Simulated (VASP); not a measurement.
# CePb3 (Pm-3m) in VASP: notebook, part 2 of 2

VASP 6.6.1. The steps go on from the part before.

**4. Single point, PBEsol, collinear spin, ferromagnetic start**

This run uses another cell than the first one, of 28.19 Å³/atom.

Contents of INCAR:

```
SYSTEM = CePb3
ALGO = Normal
EDIFF = 1E-6
ENCUT = 520
GGA = PS
ISIF = 2
ISMEAR = -1
ISPIN = 2
LASPH = .True.
LCHARG = .False.
LMAXMIX = 6
LORBIT = 11
LREAL = .False.
LWAVE = .False.
MAGMOM = 0 0 0 1
NBANDS = 39
NELM = 150
PREC = Accurate
SIGMA = 0.05
```

Contents of KPOINTS:

```
k-points
0
Gamma
  6 6 6
  0 0 0
```

Contents of POSCAR:

```
CePb3
1.0
    4.8313547211      0.0000000000      0.0000000000
    0.0000000000      4.8313547211      0.0000000000
    0.0000000000      0.0000000000      4.8313547211
Pb Ce
3 1
Direct
    0.5000000000      0.5000000000      0.0000000000
    0.5000000000      0.0000000000      0.5000000000
    0.0000000000      0.5000000000      0.5000000000
    0.0000000000      0.0000000000      0.0000000000
```

Potentials or basis: VASP PAW PBE potentials, release 64 (Pb_d, Ce).

Run with:

```
> cat potpaw_PBE.64/Pb_d/POTCAR potpaw_PBE.64/Ce/POTCAR > POTCAR
> mpirun -np 1 vasp_std > vasp.out
```

OUTCAR:

```text
SYSTEM = CePb3
   EDIFF = 1E-6
   ENCUT = 520
   GGA = PS
   ISIF = 2
   ISMEAR = -1
   ISPIN = 2
   LASPH = .True.
   LORBIT = 11
   LREAL = .False.
   NELM = 150
   PREC = Accurate

 ion  position               nearest neighbor table
   1  0.500  0.500  0.000-   2 3.42   3 3.42   4 3.42   2 3.42   3 3.42   2 3.42   4 3.42   2 3.42
                             3 3.42   4 3.42   3 3.42   4 3.42
   2  0.500  0.000  0.500-   1 3.42   3 3.42   4 3.42   1 3.42   4 3.42   1 3.42   3 3.42   1 3.42
                             3 3.42   4 3.42   4 3.42   3 3.42
   3  0.000  0.500  0.500-   1 3.42   2 3.42   4 3.42   1 3.42   4 3.42   2 3.42   4 3.42   4 3.42
                             1 3.42   2 3.42   1 3.42   2 3.42
   4  0.000  0.000  0.000-   1 3.42   2 3.42   3 3.42   2 3.42   3 3.42   1 3.42   3 3.42   3 3.42
                             1 3.42   2 3.42   2 3.42   1 3.42

  LATTYP: Found a simple cubic cell.
 ALAT       =     4.8313547211

  Lattice vectors:

 A1 = (   4.8313547211,   0.0000000000,   0.0000000000)
 A2 = (   0.0000000000,   4.8313547211,   0.0000000000)
 A3 = (   0.0000000000,   0.0000000000,   4.8313547211)

Analysis of symmetry for initial positions (statically):
=====================================================================
 Subroutine PRICEL returns:
 Original cell was already a primitive cell.

 Routine SETGRP: Setting up the symmetry group for a
 simple cubic supercell.

 Subroutine GETGRP returns: Found 48 space group operations
 (whereof 48 operations were pure point group operations)
 out of a pool of 48 trial point group operations.

The static configuration has the point symmetry O_h .

Analysis of symmetry for dynamics (positions and initial velocities):
=====================================================================
 Subroutine PRICEL returns:
 Original cell was already a primitive cell.

 Routine SETGRP: Setting up the symmetry group for a
 simple cubic supercell.

[... 168 lines left out ...]
 cond. band min:       8.1767776054   @ k =   0.5000   0.3333   0.1667
 fundamental gap:      0.0133934047
 Fermi energy:         8.1706968952

 spin component 1

 k-point     1 :       0.0000    0.0000    0.0000
  band No.  band energies     occupation
      1     -26.7873      1.00000
      2      -9.6124      1.00000
      3      -9.6124      1.00000
      4      -9.6124      1.00000
      5      -8.8497      1.00000
      6      -8.8497      1.00000
[... 829 lines left out ...]
     38      11.3947      0.00000
     39      11.3947      0.00000
 Fermi energy:         8.1706968952

 spin component 2

 k-point     1 :       0.0000    0.0000    0.0000
  band No.  band energies     occupation
      1     -26.4409      1.00000
      2      -9.3387      1.00000
      3      -9.3387      1.00000
      4      -9.3387      1.00000
      5      -8.8476      1.00000
      6      -8.8476      1.00000
[... 829 lines left out ...]
     38      11.5478      0.00000
     39      11.5478      0.00000

------------------------ aborting loop because EDIFF is reached ----------------------------------------

  FORCE on cell =-STRESS in cart. coord.  units (eV):
  Direction    XX          YY          ZZ          XY          YZ          ZX
  --------------------------------------------------------------------------------------
  -------------------------------------------------------------------------------------
  Total       -0.5148881     -0.5148881     -0.5148881      0.0000000      0.0000000      0.0000000
  in kB       -7.3150390     -7.3150390     -7.3150390      0.0000000      0.0000000      0.0000000
  external PRESSURE =      -7.3150390 kB  Pullay stress =       0.0000000 kB

 VOLUME and BASIS-vectors are now :
 -----------------------------------------------------------------------------
  energy-cutoff  :      520.00
  volume of cell :      112.77
      direct lattice vectors                 reciprocal lattice vectors
     4.831354721  0.000000000  0.000000000     0.206981283  0.000000000  0.000000000
     0.000000000  4.831354721  0.000000000     0.000000000  0.206981283  0.000000000
     0.000000000  0.000000000  4.831354721     0.000000000  0.000000000  0.206981283

 POSITION                                       TOTAL-FORCE (eV/Angst)
 -----------------------------------------------------------------------------------
      2.41568      2.41568      0.00000         0.000000      0.000000      0.000000
      2.41568      0.00000      2.41568         0.000000      0.000000      0.000000
      0.00000      2.41568      2.41568         0.000000      0.000000      0.000000
      0.00000      0.00000      0.00000         0.000000      0.000000      0.000000
 -----------------------------------------------------------------------------------
    total drift:                                0.000000      0.000000      0.000000

  FREE ENERGIE OF THE ION-ELECTRON SYSTEM (eV)
  ---------------------------------------------------
  free  energy   TOTEN  =       -20.0693767967 eV

  energy  without entropy=      -20.0174508558  energy(sigma->0) =      -20.04341383

 total charge

# of ion       s       p       d       f       tot
--------------------------------------------------
    1        1.328   0.912   9.804   0.000  12.044
    2        1.328   0.912   9.804   0.000  12.044
    3        1.328   0.912   9.804   0.000  12.044
    4        2.024   5.660   0.809   1.108   9.601
--------------------------------------------------
tot          6.006   8.398  30.221   1.108  45.733

 magnetization (x)

# of ion       s       p       d       f       tot
--------------------------------------------------
    1       -0.001   0.010   0.001   0.000   0.010
    2       -0.001   0.010   0.001   0.000   0.010
    3       -0.001   0.010   0.001   0.000   0.010
    4       -0.002  -0.001   0.025   0.697   0.719
--------------------------------------------------
tot         -0.006   0.030   0.027   0.697   0.748
```

stdout:

```text
POSCAR found type information on POSCAR PbCe
 POSCAR found :  2 types and       4 ions
 scaLAPACK will be used
 -----------------------------------------------------------------------------
|                                                                             |
|                                                                             |
|     You enforced a specific xc type in the INCAR file but a different       |
|     I HOPE YOU KNOW WHAT YOU ARE DOING!                                     |
|                                                                             |
 -----------------------------------------------------------------------------

 LDA part: xc-table for (Slater+PW92), standard interpolation
 POSCAR, INCAR and KPOINTS ok, starting setup
 FFT: planning ... GRIDC
 FFT: planning ... GRID_SOFT
 FFT: planning ... GRID
 WAVECAR not read
 entering main loop
```

It took 2.9 min on 1 thread of Intel Xeon 8481C, shared host; peak memory 0.33 GiB.

What came out:

```
Free energy                                           : -20.0694 eV
Pressure                                              : -0.7 GPa
Net moment                                            : 0.85 μB per cell
Site moments                                          : Pb +0.01; Ce +0.72 μB
Valence electrons inside the program's atomic spheres : Pb 12.04; Ce 9.60
```

Caveat: the magnetic or orbital state may not be the lowest; the PAW data sets were made with another functional, which shifts forces and pressure a little; spin-orbit coupling is left out, which moves the levels of the heavy elements; semilocal functionals describe open f shells poorly, which spoils levels, moments and volumes.

**5. Overview**

```tsv
cell	gap on the mesh (eV)	pressure (GPa)	moment (μB)
a = 4.765 Å, 4 atoms	none	1.6	0.73
a = 4.798 Å, 4 atoms	none	0.3	0.80
a = 4.831 Å, 4 atoms	none	-0.7	0.85
```

Alike in all rows: task single point; level PBEsol; potentials or basis VASP PAW PBE potentials, release 64 (Pb_d, Ce); spin collinear, ferromagnetic start; k mesh 6 × 6 × 6; cutoff (eV) 520; smearing fermi-dirac 0.05 eV.

Caveats: the magnetic or orbital state may not be the lowest; the PAW data sets were made with another functional, which shifts forces and pressure a little; spin-orbit coupling is left out, which moves the levels of the heavy elements; semilocal functionals describe open f shells poorly, which spoils levels, moments and volumes.

Absolute energies hang on the potentials; compare differences alone.
